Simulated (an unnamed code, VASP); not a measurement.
# Cross-check of KMgF3 between VASP and the unnamed code, part 2 of 2

One calculation is typed for both programs; each brings its own data sets and cutoff. How far apart do they land?  The cell is taken from a series of runs on this material, whose earlier steps may have relaxed or scaled it; both programs get it as it stands.

VASP 6.6.1 and the unnamed code.

So far: Starting point; the unnamed code: single point, PBEsol.

## 3. VASP: single point, PBEsol

Level of this step: PBEsol; plane waves and PAW (F_GW, K_sv_GW, Mg_sv_GW) (VASP).

The same cell, functional, mesh and smearing now go to VASP, with its own data sets and cutoff.

Lines of VASP's logs that name or quote its potential files are left out.

Input file INCAR:

```
SYSTEM = KMgF3
PREC = Accurate
ENCUT = 790
EDIFF = 1E-06
NELM = 100
ISMEAR = 0
SIGMA = 0.05
LREAL = .FALSE.
ALGO = Normal
GGA = PS
NBANDS = 100
LORBIT = 11
LWAVE = .FALSE.
LCHARG = .FALSE.
NCORE = 4
ISIF = 0
LDIPOL = .TRUE.
IDIPOL = 3
DIPOL = 0.5 0.5 0.508
LVHAR = .TRUE.
```

Input file POSCAR:

```
KMgF3
1.0
    3.9859000000      0.0000000000      0.0000000000
    0.0000000000      5.6369138400      0.0000000000
    0.0000000000      0.0000000000     24.8645992200
F K Mg
12 4 4
Direct
    0.0000000000      0.7500000000      0.3016336600
    0.0000000000      0.2500000000      0.3016336600
    0.5000000000      0.5000000000      0.3583097600
    0.0000000000      0.2500000000      0.4149858500
    0.0000000000      0.7500000000      0.4149858500
    0.5000000000      0.0000000000      0.4716619500
    0.0000000000      0.7553772900      0.5348341700
    0.0000000000      0.2446227100      0.5348341700
    0.5000000000      0.5000000000      0.5932111700
    0.0000000000      0.2605985100      0.6496989700
    0.0000000000      0.7394014900      0.6496989700
    0.5000000000      0.0000000000      0.7078662500
    0.5000000000      0.0000000000      0.3583097600
    0.5000000000      0.5000000000      0.4716619500
    0.5000000000      0.0000000000      0.5804340900
    0.5000000000      0.5000000000      0.7028257000
    0.0000000000      0.5000000000      0.3583097600
    0.0000000000      0.0000000000      0.4716619500
    0.0000000000      0.5000000000      0.5873246800
    0.0000000000      0.0000000000      0.6982374000
```

Input file KPOINTS:

```
Automatic mesh
0
Gamma
4 3 1
0 0 0
```

PAW data sets: F_GW, K_sv_GW and Mg_sv_GW (PBE family, release 64).

Run with:

```console
$ mpirun -np 4 vasp_std
```

Numbers of over 12 decimals in the logs are rounded to 6 here.

Log:

```text
[banner, memory and clock lines left out]
running    4 mpi-ranks, on    1 nodes
 distrk:  each k-point on    4 cores,    1 groups
 distr:  one band on    4 cores,    1 groups

 POSCAR found type information on POSCAR F K Mg
 POSCAR found :  3 types and      20 ions
|                                                                             |
|               ----> ADVICE to this user running VASP <----                  |
|                                                                             |
|     You have a (more or less) 'large supercell' and for larger cells it     |
|     might be more efficient to use real-space projection operators.         |
|     Therefore, try LREAL= Auto in the INCAR file.                           |
|     Mind: For very accurate calculation, you might also keep the            |
|     reciprocal projection scheme (i.e. LREAL=.FALSE.).                      |
|                                                                             |

|                                                                             |
|               ----> ADVICE to this user running VASP <----                  |
|                                                                             |
|     You enforced a specific xc type in the INCAR file but a different       |
|     [... a line on the potential file left out ...]
|     I HOPE YOU KNOW WHAT YOU ARE DOING!                                     |
|                                                                             |

 LDA part: xc-table for (Slater+PW92), standard interpolation
 POSCAR, INCAR and KPOINTS ok, starting setup
 FFT: planning ... GRIDC
 FFT: planning ... GRID_SOFT
 FFT: planning ... GRID
 WAVECAR not read
 entering main loop
       N       E                     dE             d eps       ncg     rms          rms(c)
DAV:   1     0.463538490971E+04    0.46354E+04   -0.89955E+04  1320   0.251E+03
DAV:   2     0.115100505321E+04   -0.34844E+04   -0.33962E+04  1272   0.755E+02
DAV:   3     0.513926967239E+01   -0.11459E+04   -0.10997E+04  1884   0.563E+02
DAV:   4    -0.176891527141E+03   -0.18203E+03   -0.17594E+03  1968   0.261E+02
DAV:   5    -0.189005579552E+03   -0.12114E+02   -0.11734E+02  1928   0.100E+02    0.492E+01
DAV:   6    -0.171932594279E+03    0.17073E+02   -0.39337E+01  2216   0.455E+01    0.719E+01
DAV:   7    -0.175596461823E+03   -0.36639E+01   -0.77282E+00  1944   0.137E+01    0.923E+01
DAV:   8    -0.238355804341E+03   -0.62759E+02   -0.35029E+01  2000   0.181E+01    0.100E+02
DAV:   9    -0.160679253486E+03    0.77677E+02   -0.40865E+01  1968   0.255E+01    0.540E+01
DAV:  10    -0.162177499092E+03   -0.14982E+01   -0.17658E+01  1904   0.118E+01    0.337E+01
DAV:  11    -0.163495590758E+03   -0.13181E+01   -0.13945E+01  1848   0.906E+00    0.439E+01
DAV:  12    -0.163919927064E+03   -0.42434E+00   -0.72019E-01  1952   0.324E+00    0.461E+01
DAV:  13    -0.163012265885E+03    0.90766E+00   -0.17378E-01  1784   0.271E+00    0.392E+01
DAV:  14    -0.168699682139E+03   -0.56874E+01   -0.41417E+00  1816   0.546E+00    0.595E+01
[...]
DAV:  76    -0.158995941438E+03   -0.47112E-03   -0.58445E-04  1712   0.128E-01    0.652E-01
DAV:  77    -0.158995259089E+03    0.68235E-03   -0.12393E-04  1808   0.588E-02    0.321E-01
DAV:  78    -0.158995224471E+03    0.34617E-04   -0.41014E-05  1832   0.369E-02    0.285E-01
DAV:  79    -0.158995120537E+03    0.10393E-03   -0.20172E-05  1528   0.256E-02    0.160E-01
DAV:  80    -0.158995088330E+03    0.32207E-04   -0.73309E-06  1648   0.145E-02    0.873E-02
DAV:  81    -0.158995100754E+03   -0.12425E-04   -0.11139E-05  1616   0.253E-02    0.124E-01
DAV:  82    -0.158995081858E+03    0.18896E-04   -0.64995E-06  1464   0.136E-02    0.606E-02
DAV:  83    -0.158995082039E+03   -0.18093E-06   -0.12579E-06   984   0.105E-02
   1 F= -.15899508E+03 E0= -.15898870E+03  d E =-.127634E-01
```

OUTCAR, selected parts (step 3):

```text
ion  position               nearest neighbor table
   1  0.000  0.750  0.302-  17 1.99
   2  0.000  0.250  0.302-  17 1.99
   3  0.500  0.500  0.358-  17 1.99  17 1.99
   4  0.000  0.250  0.415-  17 1.99  18 1.99
   5  0.000  0.750  0.415-  17 1.99  18 1.99
   6  0.500  0.000  0.472-  18 1.99  18 1.99  15 2.70
   7  0.000  0.755  0.535-  19 1.94  18 2.09  15 2.68  15 2.68
   8  0.000  0.245  0.535-  19 1.94  18 2.09  15 2.68  15 2.68
   9  0.500  0.500  0.593-  19 2.00  19 2.00  16 2.73
  10  0.000  0.261  0.650-  20 1.90  19 2.06
  11  0.000  0.739  0.650-  20 1.90  19 2.06
  12  0.500  0.000  0.708-  20 2.01  20 2.01
  13  0.500  0.000  0.358-
  14  0.500  0.500  0.472-
  15  0.500  0.000  0.580-   7 2.68   8 2.68   7 2.68   8 2.68   6 2.70
  16  0.500  0.500  0.703-   9 2.73
  17  0.000  0.500  0.358-   4 1.99   5 1.99   3 1.99   3 1.99   1 1.99   2 1.99
  18  0.000  0.000  0.472-   6 1.99   6 1.99   4 1.99   5 1.99   8 2.09   7 2.09
  19  0.000  0.500  0.587-   7 1.94   8 1.94   9 2.00   9 2.00  11 2.06  10 2.06
  20  0.000  0.000  0.698-  10 1.90  11 1.90  12 2.01  12 2.01

  LATTYP: Found a simple orthorhombic cell.
 ALAT       =     3.9859000000
 B/A-ratio  =     1.4142135628
 C/A-ratio  =     6.2381392458

 Subroutine GETGRP returns: Found  4 space group operations
 (whereof  4 operations were pure point group operations)

The static configuration has the point symmetry C_2v.

 Found      6 irreducible k-points:

   k-points           NKPTS =      6   k-points in BZ     NKDIM =      6   number of bands    NBANDS=    100

   dimension x,y,z NGX =    40 NGY =   54 NGZ =  240
   dimension x,y,z NGXF=    80 NGYF=  108 NGZF=  480

   ENCUT  =  790.0 eV  58.06 Ry    7.62 a.u.   9.13 12.92 56.98*2*pi/ulx,y,z

   NELECT =     160.0000    total number of electrons

 k-points in reciprocal lattice and weights: Automatic mesh
   0.00000000  0.00000000  0.00000000       0.083
   0.25000000  0.00000000  0.00000000       0.167
   0.50000000  0.00000000  0.00000000       0.083
   0.00000000  0.33333333  0.00000000       0.167
   0.25000000  0.33333333  0.00000000       0.333
   0.50000000  0.33333333  0.00000000       0.167

 dipolmoment           0.000000      0.000000     -0.897332 electrons x Angstroem

 average (electrostatic) potential at core
       1-113.2494       2-113.2494       3-113.8602       4-115.6300       5-115.6300
       6-117.0206       7-117.9526       8-117.9526       9-118.3705      10-119.0681
      11-119.0681      12-119.2331      13 -81.3647      14 -84.1351      15 -85.5604
      16 -86.5792      17 -70.0534      18 -73.1702      19 -74.4967      20 -75.7192

 E-fermi :  -1.9584

 k-point     1 :       0.0000    0.0000    0.0000
  band No.  band energies     occupation
    ...
     76      -2.5925      2.00000
     77      -2.5478      2.00000
     78      -2.2296      2.00000
     79      -2.1340      2.00000
     80      -2.0520      1.99193
     81      -1.8939      0.06823
     82       0.2876      0.00000
     83       1.1962      0.00000
     84       1.4054      0.00000
     85       1.7770      0.00000
    ...

 k-point     2 :       0.2500    0.0000    0.0000
  band No.  band energies     occupation
    ...
     76      -2.4664      2.00000
     77      -2.3148      2.00000
     78      -2.1938      2.00000
     79      -1.9998      1.75902
     80      -1.9711      1.28061
     81      -1.9035      0.12087
     82       0.9640      0.00000
     83       1.3075      0.00000
     84       1.6267      0.00000
     85       2.2408      0.00000
    ...

 k-point     3 :       0.5000    0.0000    0.0000
  band No.  band energies     occupation
    ...
     75      -3.2444      2.00000
     76      -2.4050      2.00000
     77      -2.3545      2.00000
     78      -2.2105      2.00000
     79      -1.9869      1.58021
     80      -1.9135      0.20449
     81      -1.0483      0.00000
     82       0.9108      0.00000
     83       1.0692      0.00000
     84       2.4292      0.00000
    ...

  energy-cutoff  :      790.00
  volume of cell :      558.66
      direct lattice vectors                 reciprocal lattice vectors
     3.985900000  0.000000000  0.000000000     0.250884367  0.000000000  0.000000000
     0.000000000  5.636913840  0.000000000     0.000000000  0.177402037  0.000000000
     0.000000000  0.000000000 24.864599220     0.000000000  0.000000000  0.040217821

 POSITION                                       TOTAL-FORCE (eV/Angst)
 -----------------------------------------------------------------------------------
      0.00000      4.22769      7.50000        -0.000000     -0.019797      0.663723
      0.00000      1.40923      7.50000        -0.000000      0.019797      0.663723
      1.99295      2.81846      8.90923        -0.000000      0.000000      1.123658
      0.00000      1.40923     10.31846        -0.000000     -0.217842      1.270008
      0.00000      4.22769     10.31846         0.000000      0.217842      1.270008
      1.99295      0.00000     11.72769        -0.000000      0.000000      0.837276
      0.00000      4.25800     13.29844        -0.000000      0.061720      0.009241
      0.00000      1.37892     13.29844        -0.000000     -0.061720      0.009241
      1.99295      2.81846     14.74996        -0.000000      0.000000      0.034011
      0.00000      1.46897     16.15450        -0.000000      0.017064      0.030039
      0.00000      4.16794     16.15450        -0.000000     -0.017064      0.030039
      1.99295      0.00000     17.60081        -0.000000      0.000000      0.028641
      1.99295      0.00000      8.90923        -0.000000      0.000000     -1.427325
      1.99295      2.81846     11.72769        -0.000000      0.000000     -0.944645
      1.99295      0.00000     14.43226        -0.000000      0.000000     -0.103729
      1.99295      2.81846     17.47548        -0.000000      0.000000     -0.118035
      0.00000      2.81846      8.90923        -0.000000      0.000000     -2.059028
      0.00000      0.00000     11.72769        -0.000000      0.000000     -1.356220
      0.00000      2.81846     14.60359        -0.000000      0.000000     -0.004115
      0.00000      0.00000     17.36139        -0.000000      0.000000      0.043489
 -----------------------------------------------------------------------------------
    total drift:                                0.000000      0.000000     -0.012293

  FREE ENERGIE OF THE ION-ELECTRON SYSTEM (eV)
  ---------------------------------------------------
  free  energy   TOTEN  =      -158.9950820393 eV

  energy  without entropy=     -158.9823186212  energy(sigma->0) =     -158.98870033

 vacuum level on the upper side and lower side of the slab         1.251         8.478

 total charge
# of ion       s       p       d       tot
------------------------------------------
    1        1.671   4.031   0.000   5.703
    2        1.671   4.031   0.000   5.703
    3        1.657   4.166   0.000   5.823
    4        1.657   4.171   0.000   5.828
    5        1.657   4.171   0.000   5.828
    6        1.657   4.174   0.000   5.831
    7        1.657   4.174   0.000   5.830
    8        1.657   4.174   0.000   5.830
    9        1.656   4.175   0.000   5.831
   10        1.659   4.174   0.000   5.834
   11        1.659   4.174   0.000   5.834
   12        1.665   4.144   0.000   5.809
   13        2.087   5.853   0.068   8.007
   14        2.095   5.850   0.074   8.019
   15        2.105   5.854   0.084   8.043
   16        2.156   5.846   0.063   8.065
   17        2.125   6.026   0.050   8.201
   18        2.119   6.018   0.046   8.183
   19        2.123   6.025   0.050   8.198
   20        2.154   6.016   0.042   8.212
--------------------------------------------------
tot         36.888  97.247   0.478 134.613

[... 3 further parts left out ...]
```

## 4. Comparison

Known differences besides the PAW data sets themselves: the cutoff is 420 eV in the unnamed code and 790 eV in VASP; the unnamed code makes its cores anew for this functional, VASP keeps those of its PBE data sets; VASP leaves aspherical gradient terms in its spheres out (LASPH is not set), the unnamed code keeps them. Total energies have different zeros and are not compared.

The two programs side by side:

```csv
quantity,unnamed code,VASP,difference
"work function, lower of the two faces (eV)",3.21,3.21,0.00
"work function, higher of the two faces (eV)",10.43,10.44,0.00
```

Forces on 10 of the 20 atoms, picked by the larger force of the two programs (eV/Å; atoms numbered as in POSCAR):

```csv
atom,"unnamed code x, y, z","VASP x, y, z"
F1,"0.000, -0.026, 0.661","0.000, -0.020, 0.664"
F2,"0.000, 0.026, 0.661","0.000, 0.020, 0.664"
F3,"0.000, 0.000, 1.122","0.000, 0.000, 1.124"
F4,"0.000, -0.219, 1.269","0.000, -0.218, 1.270"
F5,"0.000, 0.219, 1.269","0.000, 0.218, 1.270"
F6,"0.000, 0.000, 0.836","0.000, 0.000, 0.837"
K13,"0.000, 0.000, -1.423","0.000, 0.000, -1.427"
K14,"0.000, 0.000, -0.946","0.000, 0.000, -0.945"
Mg17,"0.000, 0.000, -2.047","0.000, 0.000, -2.059"
Mg18,"0.000, 0.000, -1.361","0.000, 0.000, -1.356"
```

The forces differ by 2.6 meV/Å r.m.s., which is 0.5 % of the r.m.s. force of 0.50 eV/Å (both taken over all components).

## 5. Further runs

How far does this hang on the set-up? Further runs change one program's set-up at a time, as the table lists.

```csv
run,r.m.s. force difference (% of the r.m.s. force)
as above,0.52
"VASP with the data sets F_h, K_sv and Mg and a cutoff of 1240 eV",1.6
```

## 6. Summary of results

```
r.m.s. force difference (single point, PBEsol) : 0.52 % of the r.m.s. force
```

In words: The r.m.s. force difference is 0.52 % of the r.m.s. force (single point, PBEsol), within the 3 % picked in this series as the mark of a large difference. For single point, PBEsol: no further run halves the r.m.s. force difference (one raises it to 1.6 % of the r.m.s. force). Differences of this kind measure data sets and numerical settings, not the functional's error against experiment.

[Lines on the potential files, build, host, timing and source positions are cut from VASP's logs without a mark.]

[Logs are printed without paths, hosts, clocks, repeated set-up lines and the standing remarks that a program may print on its own settings, such as how far it seeks lower states.]

[Hosts, paths, dates, database ids (printed as entryN), source tags and the programs' standing remarks are cut or masked in the printed files.]
